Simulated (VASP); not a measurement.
# YIn (Pm-3m) in VASP: a series of runs, part 2 of 2

VASP 6.6.1. The steps go on from the part before.

## 3. Single point, PBEsol

This run uses another cell than the first one, of 25.55 Å³/atom.

Input file INCAR:

```
ALGO = Normal ; EDIFF = 1E-7
ENCUT = 520 ; GGA = PS
ISIF = 2 ; ISMEAR = -1
LASPH = True ; LCHARG = True
LELF = True ; LREAL = False
LVHAR = True ; LWAVE = False
NBANDS = 19 ; NELM = 100
PREC = Accurate ; SIGMA = 0.15
```

Input file KPOINTS:

```
k-points
0
Gamma
  12 12 12
```

Input file POSCAR:

```
YIn
1.0
    3.7108796470      0.0000000000      0.0000000000
    0.0000000000      3.7108796470      0.0000000000
    0.0000000000      0.0000000000      3.7108796470
Y In
1 1
Direct
    0.5000000000      0.5000000000      0.5000000000
    0.0000000000      0.0000000000      0.0000000000
```

Potentials or basis: VASP PAW PBE potentials, release 64 (Y_sv, In_d).

Run with:

```console
cat potpaw_PBE.64/Y_sv/POTCAR potpaw_PBE.64/In_d/POTCAR > POTCAR
mpirun -np 1 vasp_std > vasp.out
```

OUTCAR:

```text
EDIFF = 1E-7
   ENCUT = 520
   GGA = PS
   ISIF = 2
   ISMEAR = -1
   LASPH = True
   LREAL = False
   NELM = 100
   PREC = Accurate

 ion  position               nearest neighbor table
   1  0.500  0.500  0.500-   2 3.21   2 3.21   2 3.21   2 3.21   2 3.21   2 3.21   2 3.21   2 3.21

   2  0.000  0.000  0.000-   1 3.21   1 3.21   1 3.21   1 3.21   1 3.21   1 3.21   1 3.21   1 3.21

  LATTYP: Found a simple cubic cell.
 ALAT       =     3.7108796470

  Lattice vectors:

 A1 = (   3.7108796470,   0.0000000000,   0.0000000000)
 A2 = (   0.0000000000,   3.7108796470,   0.0000000000)
 A3 = (   0.0000000000,   0.0000000000,   3.7108796470)

Analysis of symmetry for initial positions (statically):
=====================================================================
 Subroutine PRICEL returns:
 Original cell was already a primitive cell.

 Routine SETGRP: Setting up the symmetry group for a
 simple cubic supercell.

 Subroutine GETGRP returns: Found 48 space group operations
 (whereof 48 operations were pure point group operations)
 out of a pool of 48 trial point group operations.

The static configuration has the point symmetry O_h .

Analysis of symmetry for dynamics (positions and initial velocities):
=====================================================================
 Subroutine PRICEL returns:
 Original cell was already a primitive cell.

 Routine SETGRP: Setting up the symmetry group for a
 simple cubic supercell.

 Subroutine GETGRP returns: Found 48 space group operations
 (whereof 48 operations were pure point group operations)
 out of a pool of 48 trial point group operations.

The dynamic configuration has the point symmetry O_h .

 Subroutine INISYM returns: Found 48 space group operations
 (whereof 48 operations are pure point group operations),
 and found     1 'primitive' translations

----------------------------------------------------------------------------------------

                                     Primitive cell

  volume of cell :      51.1011

  direct lattice vectors                    reciprocal lattice vectors
     3.710879647  0.000000000  0.000000000     0.269477885  0.000000000  0.000000000
     0.000000000  3.710879647  0.000000000     0.000000000  0.269477885  0.000000000
     0.000000000  0.000000000  3.710879647     0.000000000  0.000000000  0.269477885

  length of vectors
     3.710879647  3.710879647  3.710879647     0.269477885  0.269477885  0.269477885

  position of ions in fractional coordinates (direct lattice)
     0.500000000  0.500000000  0.500000000
     0.000000000  0.000000000  0.000000000

  ion indices of the primitive-cell ions
   primitive index   ion index
                 1           1
                 2           2

----------------------------------------------------------------------------------------

 KPOINTS: k-points

Automatic generation of k-mesh.
 Grid dimensions read from file:
 generate k-points for:   12   12   12

 Generating k-lattice:

  Cartesian coordinates                     Fractional coordinates (reciprocal lattice)
     0.022456490  0.000000000  0.000000000     0.083333333  0.000000000  0.000000000
     0.000000000  0.022456490  0.000000000     0.000000000  0.083333333  0.000000000
     0.000000000  0.000000000  0.022456490     0.000000000  0.000000000  0.083333333

  Length of vectors
     0.022456490  0.022456490  0.022456490

  Shift w.r.t. Gamma in fractional coordinates (k-lattice)
     0.000000000  0.000000000  0.000000000

 Subroutine IBZKPT returns following result:
 ===========================================

 Found     84 irreducible k-points:

 Following reciprocal coordinates:
            Coordinates               Weight
  0.000000  0.000000  0.000000      1.000000
  0.083333  0.000000  0.000000      6.000000
  0.166667  0.000000  0.000000      6.000000
  0.250000  0.000000  0.000000      6.000000
  0.333333  0.000000  0.000000      6.000000
  0.416667  0.000000  0.000000      6.000000
[... 16 lines left out ...]
  0.333333  0.333333  0.000000     12.000000
  0.416667  0.333333  0.000000     24.000000
 [... further k-points ...]
   k-points           NKPTS =     84   k-points in BZ     NKDIM =     84   number of bands    NBANDS=     19
   number of dos      NEDOS =    301   number of ions     NIONS =      2
   total plane-waves  NPLWV =  21952
   dimension x,y,z NGX =    28 NGY =   28 NGZ =   28
   dimension x,y,z NGXF=    56 NGYF=   56 NGZF=   56
   ions per type =               1   1
   NGX,Y,Z   is equivalent  to a cutoff of  12.54, 12.54, 12.54 a.u.
   NGXF,Y,Z  is equivalent  to a cutoff of  25.09, 25.09, 25.09 a.u.
 SYSTEM =  unknown system
   PREC   = accura    normal or accurate (medium, high low for compatibility)
   ISTART =      0    job   : 0-new  1-cont  2-samecut
   ICHARG =      2    charge: 1-file 2-atom 10-const
   ISPIN  =      1    spin polarized calculation?
   LNONCOLLINEAR =      F non collinear calculations
   LSORBIT =      F    spin-orbit coupling
   LASPH  =      T    aspherical Exc in radial PAW
   ENCUT  =  520.0 eV  38.22 Ry    6.18 a.u.   6.90  6.90  6.90*2*pi/ulx,y,z
   NELM   =    100;   NELMIN=  2; NELMDL= -5     # of ELM steps
   EDIFF  = 0.1E-06   stopping-criterion for ELM
   LREAL  =      F    real-space projection
   EDIFFG = 0.1E-05   stopping-criterion for IOM
   NSW    =      0    number of steps for IOM
   IBRION =     -1    ionic relax: 0-MD 1-quasi-New 2-CG
   NFREE  =      0    steps in history (QN), initial steepest desc. (CG)
   ISIF   =      2    stress and relaxation
   ISYM   =      2    0-nonsym 1-usesym 2-fastsym
   POTIM  = 0.5000    time-step for ionic-motion
   TEBEG  =    0.0;   TEEND  =   0.0 temperature during run
   PSTRESS=    0.0 pullay stress
   NELECT =      24.0000    total number of electrons
   NUPDOWN=      -1.0000    fix difference up-down
   EMIN   =  10.00;   EMAX   =-10.00  energy-range for DOS
   EFERMI =   0.00;   METHOD = LEGACY
   ISMEAR =    -1;   SIGMA  =   0.15  broadening in eV -4-tet -1-fermi 0-gaus
   EFERMI_NEDOS =   21; number of points for ismear=-14 and -15
   IALGO  =     38    algorithm
   IMIX   =      4    mixing-type and parameters
     AMIX     =   0.40;   BMIX     =  1.00
     AMIX_MAG =   1.60;   BMIX_MAG =  1.00
  volume/ion in A,a.u.               =      25.55       172.42
  Fermi-wavevector in a.u.,A,eV,Ry     =   1.272531  2.404735 22.032393  1.619335
  Thomas-Fermi vector in A             =   2.405404
   LORBIT       =      0    0 simple, 1 ext, 2 COOP (PROOUT), +10 PAW based schemes
   GGA     = PS    functional components
   LHFCALC =     F    Hartree Fock is set to
   AEXX    =    0.0000 exact exchange contribution
   IVDW    =     0    specifies the selected vdW correction
   LEPSILON=     F    determine dielectric tensor
   LRPA    =     F    only Hartree local field effects (RPA)
 non-spin polarized calculation
  energy-cutoff  :      520.00
  volume of cell :       51.10
 maximum number of plane-waves:      1406
 NGX is ok and might be reduce to    28
   NGX = 13   NGY = 13   NGZ = 13

 number of electron      24.0000018 magnetization

 Free energy of the ion-electron system (eV)
  ---------------------------------------------------
  ext. energy  EPLUGINS =         0.00000000
  ---------------------------------------------------
  free energy    TOTEN  =       -10.95858243 eV

  energy without entropy =      -10.86738790  energy(sigma->0) =      -10.91298516

 E-fermi :   6.1710     XC(G=0): -10.5606

 val. band max:        6.1237556107   @ k =   0.5000   0.4167   0.0000
 cond. band min:       6.2103774688   @ k =   0.4167   0.0000   0.0000
 fundamental gap:      0.0866218581
 Fermi energy:         6.1709807768

 k-point     1 :       0.0000    0.0000    0.0000
  band No.  band energies     occupation
      1     -36.6004      2.00000
      2     -16.5419      2.00000
      3     -16.5419      2.00000
      4     -16.5419      2.00000
      5      -8.2259      2.00000
      6      -8.2259      2.00000
[... 11 lines left out ...]
     18       9.7689      0.00000
     19      13.1564      0.00000

 k-point     2 :       0.0833    0.0000    0.0000
  band No.  band energies     occupation
      1     -36.5994      2.00000
      2     -16.5595      2.00000
      3     -16.5407      2.00000
      4     -16.5407      2.00000
      5      -8.2247      2.00000
      6      -8.2157      2.00000
[... 476 lines left out ...]
 k-point    24 :       0.4167    0.3333    0.0000
  band No.  band energies     occupation
      1     -36.5751      2.00000
      2     -16.7484      2.00000
      3     -16.6989      2.00000
      4     -16.5057      2.00000
      5      -8.2101      2.00000
      6      -8.1651      2.00000
[... 11 lines left out ...]
     18      12.3849      0.00000
     19      12.8089      0.00000

 [... further k-points ...]
[... 5 lines left out ...]
  --------------------------------------------------------------------------------------
  -------------------------------------------------------------------------------------
  Total       -0.0155957     -0.0155957     -0.0155957      0.0000000      0.0000000      0.0000000
  in kB       -0.4889741     -0.4889741     -0.4889741      0.0000000      0.0000000      0.0000000
  external PRESSURE =      -0.4889741 kB  Pullay stress =       0.0000000 kB

 VOLUME and BASIS-vectors are now :
 -----------------------------------------------------------------------------
  energy-cutoff  :      520.00
  volume of cell :       51.10
      direct lattice vectors                 reciprocal lattice vectors
     3.710879647  0.000000000  0.000000000     0.269477885  0.000000000  0.000000000
     0.000000000  3.710879647  0.000000000     0.000000000  0.269477885  0.000000000
     0.000000000  0.000000000  3.710879647     0.000000000  0.000000000  0.269477885

 POSITION                                       TOTAL-FORCE (eV/Angst)
 -----------------------------------------------------------------------------------
      1.85544      1.85544      1.85544         0.000000      0.000000      0.000000
      0.00000      0.00000      0.00000         0.000000      0.000000      0.000000
 -----------------------------------------------------------------------------------
    total drift:                               -0.000000      0.000000      0.000000

  FREE ENERGIE OF THE ION-ELECTRON SYSTEM (eV)
  ---------------------------------------------------
  free  energy   TOTEN  =       -10.9585824299 eV

  energy  without entropy=      -10.8673878988  energy(sigma->0) =      -10.91298516
```

OSZICAR:

```text
N       E                     dE             d eps       ncg     rms          rms(c)
DAV:   1     0.168396809284E+03    0.16840E+03   -0.11934E+04  3200   0.150E+03
DAV:   2     0.149118047969E+01   -0.16691E+03   -0.16285E+03  3278   0.362E+02
DAV:   3    -0.109517252716E+02   -0.12443E+02   -0.12304E+02  5272   0.888E+01
DAV:   4    -0.114464757718E+02   -0.49475E+00   -0.48834E+00  4391   0.125E+01
DAV:   5    -0.114683497479E+02   -0.21874E-01   -0.21852E-01  4521   0.232E+00    0.263E+01
DAV:   6    -0.110364519558E+02    0.43190E+00   -0.53007E-01  3687   0.596E+00    0.170E+01
DAV:   7    -0.109788056541E+02    0.57646E-01   -0.65103E-01  4264   0.648E+00    0.277E+00
DAV:   8    -0.109607069654E+02    0.18099E-01   -0.16278E-01  3494   0.294E+00    0.710E-01
DAV:   9    -0.109585701457E+02    0.21368E-02   -0.13460E-02  3863   0.673E-01    0.161E-01
DAV:  10    -0.109585762659E+02   -0.61202E-05   -0.46371E-04  3742   0.169E-01    0.166E-01
DAV:  11    -0.109585897430E+02   -0.13477E-04   -0.13266E-04  4477   0.799E-02    0.769E-02
DAV:  12    -0.109585821039E+02    0.76391E-05   -0.21176E-05  3617   0.335E-02    0.147E-02
DAV:  13    -0.109585823777E+02   -0.27377E-06   -0.24743E-06  4449   0.853E-03    0.910E-03
DAV:  14    -0.109585824299E+02   -0.52210E-07   -0.49650E-08  2308   0.220E-03
   1 F= -.10958582E+02 E0= -.10912985E+02  d E =-.911945E-01
```

stdout:

```text
POSCAR found type information on POSCAR Y In
 POSCAR found :  2 types and       2 ions
 scaLAPACK will be used
 -----------------------------------------------------------------------------
|                                                                             |
|                                                                             |
|     You enforced a specific xc type in the INCAR file but a different       |
|     I HOPE YOU KNOW WHAT YOU ARE DOING!                                     |
|                                                                             |
 -----------------------------------------------------------------------------

 LDA part: xc-table for (Slater+PW92), standard interpolation
 POSCAR, INCAR and KPOINTS ok, starting setup
 FFT: planning ... GRIDC
 FFT: planning ... GRID_SOFT
 FFT: planning ... GRID
 WAVECAR not read
 entering main loop
```

Wall time 69 s (1 thread of Intel Xeon Platinum 8488C (Sapphire Rapids), shared host); peak memory 0.23 GiB.

What came out:

| Property | Result |
| --- | --- |
| Free energy | -10.9586 eV |
| Pressure | 0.0 GPa |
| Band gap on the k mesh | zero (bands 12 and 13 overlap by 2.71 eV) |

Caveat: the PAW data sets were made with another functional, which shifts forces and pressure a little; spin-orbit coupling is left out, which moves the levels of the heavy elements.

## 4. Relaxation of cell and atoms, PBEsol

Input file INCAR:

```
  PREC = Accurate
  ENCUT = 600
  EDIFF = 1E-6
  ISMEAR = -1
  SIGMA = 0.15
  LREAL = False
  LASPH = True
  NELM = 100
  ALGO = Normal
  ISIF = 3
  LWAVE = False
  LCHARG = False
  GGA = PS
  IBRION = 2
  NSW = 80
  EDIFFG = -0.001
```

Input file KPOINTS:

```
regular mesh
0
Gamma
  12 12 12
```

Input file POSCAR:

```
YIn
1.0
    3.7062400541      0.0000000000      0.0000000000
    0.0000000000      3.7062400541      0.0000000000
    0.0000000000      0.0000000000      3.7062400541
Y In
1 1
Direct
    0.5000000000      0.5000000000      0.5000000000
    0.0000000000      0.0000000000      0.0000000000
```

Potentials or basis: VASP PAW PBE potentials, release 64 (Y_sv, In_d).

Run with:

```console
cat potpaw_PBE.64/Y_sv/POTCAR potpaw_PBE.64/In_d/POTCAR > POTCAR
mpirun -np 1 vasp_std > vasp.out
```

OUTCAR:

```text
PREC = Accurate
   ENCUT = 600
   EDIFF = 1E-6
   ISMEAR = -1
   LREAL = False
   LASPH = True
   NELM = 100
   ISIF = 3
   GGA = PS
   IBRION = 2
   NSW = 80
   EDIFFG = -0.001

 ion  position               nearest neighbor table
   1  0.500  0.500  0.500-   2 3.21   2 3.21   2 3.21   2 3.21   2 3.21   2 3.21   2 3.21   2 3.21

   2  0.000  0.000  0.000-   1 3.21   1 3.21   1 3.21   1 3.21   1 3.21   1 3.21   1 3.21   1 3.21

  LATTYP: Found a simple cubic cell.
 ALAT       =     3.7062400541

  Lattice vectors:

 A1 = (   3.7062400541,   0.0000000000,   0.0000000000)
 A2 = (   0.0000000000,   3.7062400541,   0.0000000000)
 A3 = (   0.0000000000,   0.0000000000,   3.7062400541)

Analysis of symmetry for initial positions (statically):
=====================================================================
[... 249 lines left out ...]
  ext. energy  EPLUGINS =         0.00000000
  ---------------------------------------------------
  free energy    TOTEN  =       -10.95902372 eV

  energy without entropy =      -10.86789137  energy(sigma->0) =      -10.91345754

 E-fermi :   6.1743     XC(G=0): -10.5624

 val. band max:        6.1272446999   @ k =   0.5000   0.4167   0.0000
 cond. band min:       6.2132870101   @ k =   0.4167   0.0000   0.0000
 fundamental gap:      0.0860423102
 Fermi energy:         6.1742545317

 k-point     1 :       0.0000    0.0000    0.0000
  band No.  band energies     occupation
      1     -36.5958      2.00000
      2     -16.5373      2.00000
      3     -16.5373      2.00000
      4     -16.5373      2.00000
      5      -8.2232      2.00000
      6      -8.2232      2.00000
[... 433 lines left out ...]
      3     -16.6946      2.00000
      4     -16.5010      2.00000
      5      -8.2074      2.00000
      6      -8.1623      2.00000
[... 8 lines left out ...]
     15       8.6405      0.00000
     16      10.6572      0.00000

 [... further k-points ...]
[... 5 lines left out ...]
  --------------------------------------------------------------------------------------
  -------------------------------------------------------------------------------------
  Total       -0.0000523     -0.0000523     -0.0000523     -0.0000000      0.0000000      0.0000000
  in kB       -0.0016394     -0.0016394     -0.0016394     -0.0000000      0.0000000      0.0000000
  external PRESSURE =      -0.0016394 kB  Pullay stress =       0.0000000 kB
[... 17 lines left out ...]
  FREE ENERGIE OF THE ION-ELECTRON SYSTEM (eV)
  ---------------------------------------------------
  free  energy   TOTEN  =       -10.9590237156 eV

  energy  without entropy=      -10.8678913662  energy(sigma->0) =      -10.91345754

 reached required accuracy - stopping structural energy minimisation
```

CONTCAR:

```text
YIn
   1.00000000000000
     3.7103959602084791    0.0000000000000000    0.0000000000000000
     0.0000000000000000    3.7103959602084791    0.0000000000000000
    -0.0000000000000000    0.0000000000000000    3.7103959602084791
  Y               In
     1     1
Direct
     0.5000000000000000    0.5000000000000000    0.5000000000000000
     0.0000000000000000    0.0000000000000000    0.0000000000000000

  0.00000000E+00  0.00000000E+00  0.00000000E+00
  0.00000000E+00  0.00000000E+00  0.00000000E+00
```

Run time: 3.1 min. Hardware: 1 thread of Intel Xeon Platinum 8488C (Sapphire Rapids), shared host; peak memory 0.26 GiB.

What came out:

```yaml
Free_energy: -10.9590 eV
Relaxed_volume: 25.54 Å³/atom
Relaxed_cell: a = 3.710 Å, b = 3.710 Å, c = 3.710 Å, α = 90.00°, β = 90.00°, γ = 90.00°
Space_group_after_relaxing_to_0.1_Å: Pm-3m (No. 221)
Energy_gained_by_relaxing: 0.1 meV/atom
Ionic_steps: 3
Pressure_after_relaxing: 0.0 GPa
Band_gap_on_the_k_mesh: zero (bands 12 and 13 overlap by 2.71 eV)
```

The path:
| step | energy change (eV) | largest force (eV/Å) | pressure (GPa) | volume (Å³) |
| --- | --- | --- | --- | --- |
| 1 | 0.0000 | 0.0000 | 0.21 | 50.91 |
| 2 | -0.0001 | 0.0000 | -0.10 | 51.16 |
| 3 | -0.0001 | 0.0000 | 0.00 | 51.08 |

Final structure:
```
Y In
1.0
     3.71040    0.00000    0.00000
     0.00000    3.71040    0.00000
     0.00000    0.00000    3.71040
Y In
1 1
Direct
  0.50000 0.50000 0.50000
  0.00000 0.00000 0.00000
```

Caveat: the PAW data sets were made with another functional, which shifts forces and pressure a little; spin-orbit coupling is left out, which moves the levels of the heavy elements. Zero-point motion and thermal expansion aren't in these numbers.

## 5. Summary

```csv
task,cell,cutoff (eV),smearing,gap on the mesh (eV),pressure (GPa)
single point,"a = 3.706 Å, 2 atoms",520,gaussian 0.1 eV,none,-0.1
single point,"a = 3.711 Å, 2 atoms",520,fermi-dirac 0.15 eV,none,0.0
relaxation of cell and atoms,"relaxed from a = 3.706 Å, 2 atoms",600,fermi-dirac 0.15 eV,none,0.0
```

Alike in all rows: level PBEsol; potentials or basis VASP PAW PBE potentials, release 64 (Y_sv, In_d); no spin polarisation; k mesh 12 × 12 × 12.

Caveats: the PAW data sets were made with another functional, which shifts forces and pressure a little; spin-orbit coupling is left out, which moves the levels of the heavy elements.

Total energies depend on the potentials used, so only differences within one code and one set of settings carry meaning.
